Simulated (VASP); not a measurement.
# Ge2W (I4/mmm) in VASP: notebook

Runs on Ge2W. Level: PBEsol. Tasks: single point.

Program: VASP 6.6.1. These are calculated values, not measurements. Logs are shortened: lines on timing, memory, paths and dates and some standing lists are left out, and cuts for length are marked.

### Step 1. The cell of the first run

It takes space group I4/mmm (No. 139, tetragonal). The conventional cell has a = 3.305 Å, b = 3.305 Å, c = 8.193 Å, α = 90.00°, β = 90.00°, γ = 90.00°. Ge (site symmetry 4mm) has 9 Ge at 2.67 to 3.30 Å and 5 W at 2.69 to 2.76 Å within 3.5 Å. W (site symmetry 4/mmm) has 10 Ge at 2.69 to 2.76 Å and 4 W at 3.30 Å within 3.5 Å.

### Step 2. Single point, PBEsol

File INCAR:

```
SYSTEM = Ge2W
ALGO     = Normal         ! electronic algorithm
EDIFF    = 1E-6           ! SCF threshold, eV
ENCUT    = 520            ! plane-wave cutoff, eV
GGA      = PS             ! functional
ISIF     = 2              ! what is computed and relaxed
ISMEAR   = -1             ! smearing method
LASPH    = .TRUE.         ! aspherical terms in the spheres
LCHARG   = .FALSE.        ! write CHGCAR
LREAL    = .FALSE.        ! projectors in reciprocal space
LWAVE    = .FALSE.        ! write WAVECAR
NBANDS   = 28             ! bands
NELM     = 80             ! most SCF steps
PREC     = Accurate       ! precision mode
SIGMA    = 0.05           ! smearing width, eV
```

File KPOINTS:

```
k-points
0
G
  15 15 15
  0 0 0
```

File POSCAR:

```
Ge2W
1.0
   -1.6523628972      1.6523628972      4.0963888640
    1.6523628972     -1.6523628972      4.0963888640
    1.6523628972      1.6523628972     -4.0963888640
Ge W
2 1
Direct
    0.3371783345      0.3371783345      0.0000000000
    0.6628216655      0.6628216655      0.0000000000
    0.0000000000      0.0000000000      0.0000000000
```

Potentials or basis: VASP PAW PBE potentials, release 64 (Ge_d, W_sv).

On the command line:

```sh
> cat potpaw_PBE.64/Ge_d/POTCAR potpaw_PBE.64/W_sv/POTCAR > POTCAR
> mpirun -np 1 vasp_std > vasp.out
```

OUTCAR:

```text
SYSTEM = Ge2W
   EDIFF = 1E-6
   ENCUT = 520
   GGA = PS
   ISIF = 2
   ISMEAR = -1
   LASPH = .TRUE.
   LREAL = .FALSE.
   NELM = 80
   PREC = Accurate

 ion  position               nearest neighbor table
   1  0.337  0.337  0.000-   2 2.67   3 2.69   3 2.69   3 2.69   3 2.69   2 2.74   2 2.74   2 2.74
                             2 2.74   3 2.76
   2  0.663  0.663  0.000-   1 2.67   3 2.69   3 2.69   3 2.69   3 2.69   1 2.74   1 2.74   1 2.74
                             1 2.74   3 2.76
   3  0.000  0.000  0.000-   2 2.69   1 2.69   2 2.69   1 2.69   2 2.69   1 2.69   1 2.69   2 2.69
                             1 2.76   2 2.76

  LATTYP: Found a body centered tetragonal cell.
 ALAT       =     3.3047257944
 C/A-ratio  =     2.4791096865

  Lattice vectors:

 A1 = (  -1.6523628972,   1.6523628972,   4.0963888640)
 A2 = (   1.6523628972,  -1.6523628972,   4.0963888640)
 A3 = (   1.6523628972,   1.6523628972,  -4.0963888640)

Analysis of symmetry for initial positions (statically):
=====================================================================
 Subroutine PRICEL returns:
 Original cell was already a primitive cell.

 Routine SETGRP: Setting up the symmetry group for a
 body centered tetragonal supercell.

 Subroutine GETGRP returns: Found 16 space group operations
 (whereof 16 operations were pure point group operations)
 out of a pool of 16 trial point group operations.

The static configuration has the point symmetry D_4h.

Analysis of symmetry for dynamics (positions and initial velocities):
=====================================================================
 Subroutine PRICEL returns:
 Original cell was already a primitive cell.

 Routine SETGRP: Setting up the symmetry group for a
 body centered tetragonal supercell.

 Subroutine GETGRP returns: Found 16 space group operations
 (whereof 16 operations were pure point group operations)
 out of a pool of 16 trial point group operations.

The dynamic configuration has the point symmetry D_4h.

 Subroutine INISYM returns: Found 16 space group operations
 (whereof 16 operations are pure point group operations),
 and found     1 'primitive' translations

----------------------------------------------------------------------------------------

                                     Primitive cell

  volume of cell :      44.7375

  direct lattice vectors                    reciprocal lattice vectors
    -1.652362897  1.652362897  4.096388864     0.000000000  0.302596966  0.122058725
     1.652362897 -1.652362897  4.096388864     0.302596966  0.000000000  0.122058725
     1.652362897  1.652362897 -4.096388864     0.302596966  0.302596966  0.000000000

  length of vectors
     4.716037321  4.716037321  4.716037321     0.326287076  0.326287076  0.427936734

  position of ions in fractional coordinates (direct lattice)
     0.337178335  0.337178335  0.000000000
     0.662821665  0.662821665  0.000000000
     0.000000000  0.000000000  0.000000000

  ion indices of the primitive-cell ions
   primitive index   ion index
                 1           1
                 2           2
                 3           3

----------------------------------------------------------------------------------------

 KPOINTS: k-points

Automatic generation of k-mesh.
 Grid dimensions read from file:
 generate k-points for:   15   15   15

 Generating k-lattice:

  Cartesian coordinates                     Fractional coordinates (reciprocal lattice)
     0.000000000  0.020173131  0.008137248     0.066666667  0.000000000  0.000000000
     0.020173131  0.000000000  0.008137248     0.000000000  0.066666667  0.000000000
     0.020173131  0.020173131  0.000000000     0.000000000  0.000000000  0.066666667

  Length of vectors
     0.021752472  0.021752472  0.028529116

  Shift w.r.t. Gamma in fractional coordinates (k-lattice)
     0.000000000  0.000000000  0.000000000

 Subroutine IBZKPT returns following result:
 ===========================================

 Found    288 irreducible k-points:

 Following reciprocal coordinates:
            Coordinates               Weight
  0.000000  0.000000  0.000000      1.000000
  0.066667  0.000000 -0.000000      8.000000
  0.133333  0.000000  0.000000      8.000000
  0.200000 -0.000000  0.000000      8.000000
  0.266667  0.000000  0.000000      8.000000
  0.333333  0.000000  0.000000      8.000000
[... 16 lines left out ...]
  0.133333  0.133333  0.000000      8.000000
  0.200000  0.133333  0.000000     16.000000
 [... further k-points ...]
   k-points           NKPTS =    288   k-points in BZ     NKDIM =    288   number of bands    NBANDS=     28
   number of dos      NEDOS =    301   number of ions     NIONS =      3
   total plane-waves  NPLWV =  46656
   dimension x,y,z NGX =    36 NGY =   36 NGZ =   36
   dimension x,y,z NGXF=    72 NGYF=   72 NGZF=   72
   ions per type =               2   1
   NGX,Y,Z   is equivalent  to a cutoff of  12.69, 12.69, 12.69 a.u.
   NGXF,Y,Z  is equivalent  to a cutoff of  25.38, 25.38, 25.38 a.u.
 SYSTEM =  Ge2W
   PREC   = accura    normal or accurate (medium, high low for compatibility)
   ISTART =      0    job   : 0-new  1-cont  2-samecut
   ICHARG =      2    charge: 1-file 2-atom 10-const
   ISPIN  =      1    spin polarized calculation?
   LNONCOLLINEAR =      F non collinear calculations
   LSORBIT =      F    spin-orbit coupling
   LASPH  =      T    aspherical Exc in radial PAW
   ENCUT  =  520.0 eV  38.22 Ry    6.18 a.u.   8.77  8.77  8.77*2*pi/ulx,y,z
   NELM   =     80;   NELMIN=  2; NELMDL= -5     # of ELM steps
   EDIFF  = 0.1E-05   stopping-criterion for ELM
   LREAL  =      F    real-space projection
[... 7 lines left out ...]
   TEBEG  =    0.0;   TEEND  =   0.0 temperature during run
   PSTRESS=    0.0 pullay stress
   NELECT =      42.0000    total number of electrons
   NUPDOWN=      -1.0000    fix difference up-down
   EMIN   =  10.00;   EMAX   =-10.00  energy-range for DOS
   EFERMI =   0.00;   METHOD = LEGACY
   ISMEAR =    -1;   SIGMA  =   0.05  broadening in eV -4-tet -1-fermi 0-gaus
   EFERMI_NEDOS =   21; number of points for ismear=-14 and -15
   IALGO  =     38    algorithm
   IMIX   =      4    mixing-type and parameters
     AMIX     =   0.40;   BMIX     =  1.00
     AMIX_MAG =   1.60;   BMIX_MAG =  1.00
  volume/ion in A,a.u.               =      14.91       100.63
  Fermi-wavevector in a.u.,A,eV,Ry     =   1.603001  3.029234 34.961716  2.569614
  Thomas-Fermi vector in A             =   2.699733
   LORBIT       =      0    0 simple, 1 ext, 2 COOP (PROOUT), +10 PAW based schemes
   GGA     = PS    functional components
   LHFCALC =     F    Hartree Fock is set to
   AEXX    =    0.0000 exact exchange contribution
   IVDW    =     0    specifies the selected vdW correction
   LEPSILON=     F    determine dielectric tensor
   LRPA    =     F    only Hartree local field effects (RPA)
 non-spin polarized calculation
  energy-cutoff  :      520.00
  volume of cell :       44.74
 maximum number of plane-waves:      1223
   NGX = 17   NGY = 17   NGZ = 17

 number of electron      41.9999993 magnetization

 Free energy of the ion-electron system (eV)
  ---------------------------------------------------
  ext. energy  EPLUGINS =         0.00000000
  ---------------------------------------------------
  free energy    TOTEN  =       -23.75720003 eV

  energy without entropy =      -23.75013110  energy(sigma->0) =      -23.75366556

 E-fermi :  10.2817     XC(G=0): -13.1696

 val. band max:       10.2812183721   @ k =  -0.0667   0.4667   0.0667
 cond. band min:      10.2862760773   @ k =  -0.3333  -0.3333   0.2667
 fundamental gap:      0.0050577053
 Fermi energy:        10.2816964972

 k-point     1 :       0.0000    0.0000    0.0000
  band No.  band energies     occupation
      1     -63.7368      2.00000
      2     -27.9605      2.00000
      3     -27.9506      2.00000
      4     -27.9506      2.00000
      5     -14.4577      2.00000
      6     -14.4549      2.00000
[... 20 lines left out ...]
     27      15.7032      0.00000
     28      15.7032      0.00000

 k-point     2 :       0.0667    0.0000   -0.0000
  band No.  band energies     occupation
      1     -63.7366      2.00000
      2     -27.9599      2.00000
      3     -27.9575      2.00000
      4     -27.9500      2.00000
      5     -14.4582      2.00000
      6     -14.4534      2.00000
[... 20 lines left out ...]
     27      15.7232      0.00000
     28      16.3438      0.00000

 k-point     3 :       0.1333    0.0000    0.0000
  band No.  band energies     occupation
      1     -63.7360      2.00000
      2     -27.9769      2.00000
      3     -27.9582      2.00000
      4     -27.9483      2.00000
      5     -14.4598      2.00000
      6     -14.4500      2.00000
[... 20 lines left out ...]
     27      15.8864      0.00000
     28      17.5277      0.00000

 k-point     4 :       0.2000   -0.0000    0.0000
  band No.  band energies     occupation
      1     -63.7352      2.00000
      2     -28.0055      2.00000
      3     -27.9557      2.00000
      4     -27.9457      2.00000
      5     -14.4629      2.00000
      6     -14.4496      2.00000
[... 20 lines left out ...]
     27      16.4034      0.00000
     28      18.9147      0.00000

 k-point     5 :       0.2667    0.0000    0.0000
  band No.  band energies     occupation
      1     -63.7341      2.00000
      2     -28.0380      2.00000
      3     -27.9528      2.00000
      4     -27.9428      2.00000
      5     -14.4678      2.00000
      6     -14.4557      2.00000
[... 20 lines left out ...]
     27      16.9994      0.00000
     28      19.9284      0.00000

 k-point     6 :       0.3333    0.0000    0.0000
  band No.  band energies     occupation
      1     -63.7331      2.00000
      2     -28.0689      2.00000
      3     -27.9500      2.00000
      4     -27.9400      2.00000
      5     -14.4743      2.00000
      6     -14.4620      2.00000
[... 463 lines left out ...]
      5     -14.4621      2.00000
      6     -14.4477      2.00000
[... 20 lines left out ...]
     27      16.3063      0.00000
     28      17.5953      0.00000

 k-point    22 :      -0.0667    0.0667    0.0000
  band No.  band energies     occupation
      1     -63.7364      2.00000
      2     -27.9591      2.00000
      3     -27.9572      2.00000
      4     -27.9565      2.00000
      5     -14.4593      2.00000
      6     -14.4517      2.00000
[... 20 lines left out ...]
     27      16.2066      0.00000
     28      16.4332      0.00000

 k-point    23 :       0.1333    0.1333    0.0000
  band No.  band energies     occupation
      1     -63.7352      2.00000
      2     -27.9755      2.00000
      3     -27.9734      2.00000
      4     -27.9564      2.00000
      5     -14.4667      2.00000
      6     -14.4472      2.00000
[... 20 lines left out ...]
     27      17.1344      0.00000
     28      18.2995      0.00000

 k-point    24 :       0.2000    0.1333    0.0000
  band No.  band energies     occupation
      1     -63.7343      2.00000
      2     -28.0028      2.00000
      3     -27.9716      2.00000
      4     -27.9541      2.00000
      5     -14.4725      2.00000
      6     -14.4544      2.00000
[... 20 lines left out ...]
     27      17.3029      0.00000
     28      19.0427      0.00000

 [... further k-points ...]
[... 5 lines left out ...]
  --------------------------------------------------------------------------------------
  -------------------------------------------------------------------------------------
  Total        0.0760013      0.0760013      0.0776413      0.0000000      0.0000000      0.0000000
  in kB        2.7218198      2.7218198      2.7805541      0.0000000      0.0000000      0.0000000
  external PRESSURE =       2.7413979 kB  Pullay stress =       0.0000000 kB

 VOLUME and BASIS-vectors are now :
 -----------------------------------------------------------------------------
  energy-cutoff  :      520.00
  volume of cell :       44.74
      direct lattice vectors                 reciprocal lattice vectors
    -1.652362897  1.652362897  4.096388864     0.000000000  0.302596966  0.122058725
     1.652362897 -1.652362897  4.096388864     0.302596966  0.000000000  0.122058725
     1.652362897  1.652362897 -4.096388864     0.302596966  0.302596966  0.000000000

 POSITION                                       TOTAL-FORCE (eV/Angst)
 -----------------------------------------------------------------------------------
      0.00000      0.00000      2.76243         0.000000      0.000000     -0.006422
      0.00000      0.00000      5.43035        -0.000000     -0.000000      0.006422
      0.00000      0.00000      0.00000         0.000000      0.000000     -0.000000
 -----------------------------------------------------------------------------------
    total drift:                                0.000000      0.000000     -0.000000

  FREE ENERGIE OF THE ION-ELECTRON SYSTEM (eV)
  ---------------------------------------------------
  free  energy   TOTEN  =       -23.7572000311 eV

  energy  without entropy=      -23.7501310961  energy(sigma->0) =      -23.75366556
```

Wall time 6.6 min (1 thread of Intel Xeon Platinum 8375C at 2.90GHz (Ice Lake), shared host); peak memory 0.45 GiB.

Results:

| Quantity | Value |
| --- | --- |
| Free energy | -23.7572 eV |
| Pressure | 0.3 GPa |
| Largest force | 0.006 eV/Å |
| Band gap on the k mesh | zero (bands 21 and 22 overlap by 1.17 eV) |

Forces on the atoms (eV/Å):
```
Ge   0.000  0.000 -0.006
Ge   0.000  0.000  0.006
W    0.000  0.000  0.000
```

Levels at points of the mesh, in eV from the Fermi level:
```
           k point  band 17  band 18  band 19  band 20  band 21  band 22  band 23  band 24  band 25  band 26
(0.00, 0.00, 0.00)    -4.99    -2.94    -2.55    -2.55     0.70     2.44     3.36     3.36     3.95     4.83
```

Caveat: the PAW data sets were made with another functional, which shifts forces and pressure a little; spin-orbit coupling is left out, which moves the levels of the heavy elements.

### Step 3. Single point, PBEsol

File INCAR:

```
  ALGO = Normal
  EDIFF = 1E-6
  ENCUT = 520
  GGA = PS
  ISIF = 2
  ISMEAR = -1
  LASPH = True
  LCHARG = True
  LELF = True
  LREAL = False
  LVHAR = True
  LWAVE = False
  NBANDS = 28
  NELM = 100
  PREC = Accurate
  SIGMA = 0.05
```

File KPOINTS:

```
k-points
0
Gamma
  15 15 15
```

POSCAR is that of step 2.

Potentials or basis: VASP PAW PBE potentials, release 64 (Ge_d, W_sv).

On the command line:

```sh
> cat potpaw_PBE.64/Ge_d/POTCAR potpaw_PBE.64/W_sv/POTCAR > POTCAR
> mpirun -np 1 vasp_std > vasp.out
```

Wall time 8.1 min (1 thread of Intel Xeon Platinum 8375C at 2.90GHz (Ice Lake), shared host); peak memory 0.44 GiB.

It converged, with:

| Item | Value |
| --- | --- |
| Free energy | -23.7572 eV |
| Pressure | 0.3 GPa |
| Largest force | 0.006 eV/Å |
| Band gap on the k mesh | zero (bands 21 and 22 overlap by 1.17 eV) |

Forces in eV/Å, atoms in the order of the input:
```
Ge   0.000  0.000 -0.006
Ge   0.000  0.000  0.006
W    0.000  0.000  0.000
```

Levels at points of the mesh, in eV from the Fermi level:
```csv
k point,band 18,band 19,band 20,band 21,band 22,band 23,band 24,band 25
"(0.00, 0.00, 0.00)",-2.94,-2.55,-2.55,0.70,2.44,3.36,3.36,3.95
```

Caveat: the PAW data sets were made with another functional, which shifts forces and pressure a little; spin-orbit coupling is left out, which moves the levels of the heavy elements.

### Step 4. Single point, PBEsol

File INCAR:

```
SYSTEM = Ge2W
PREC = Accurate
ENCUT = 520
EDIFF = 1E-7
ISMEAR = -1
SIGMA = 0.05
LREAL = .False.
LASPH = .True.
NELM = 80
ALGO = Normal
ISIF = 2
LWAVE = .False.
LCHARG = .False.
GGA = PS
NBANDS = 28
```

File KPOINTS:

```
Automatic mesh
0
Gamma
  15 15 15
  0 0 0
```

File POSCAR:

```
Ge2W
1.0
   -1.6526028368      1.6526028368      4.0968977233
    1.6526028368     -1.6526028368      4.0968977233
    1.6526028368      1.6526028368     -4.0968977233
Ge W
2 1
Direct
    0.3371864673      0.3371864673      0.0000000000
    0.6628135327      0.6628135327      0.0000000000
    0.0000000000      0.0000000000      0.0000000000
```

On the command line:

```sh
> cat potpaw_PBE.64/Ge_d/POTCAR potpaw_PBE.64/W_sv/POTCAR > POTCAR
> mpirun -np 1 vasp_std > vasp.out
```

Wall time 9.2 min (1 thread of Intel Xeon Platinum 8375C at 2.90GHz (Ice Lake), shared host); peak memory 0.44 GiB.

The run converged. Its results:

```
Free energy            : -23.7572 eV
Pressure               : 0.2 GPa
Largest force          : 0.007 eV/Å
Band gap on the k mesh : zero (bands 21 and 22 overlap by 1.16 eV)
```

Forces on the atoms (eV/Å):
```
Ge   0.000  0.000 -0.007
Ge   0.000  0.000  0.007
W    0.000  0.000  0.000
```

Levels at points of the mesh, in eV from the Fermi level:
```csv
k point,band 17,band 18,band 19,band 20,band 21,band 22,band 23,band 24,band 25,band 26
"(0.00, 0.00, 0.00)",-4.99,-2.94,-2.55,-2.55,0.69,2.44,3.36,3.36,3.95,4.83
```

Caveat: the PAW data sets were made with another functional, which shifts forces and pressure a little; spin-orbit coupling is left out, which moves the levels of the heavy elements.
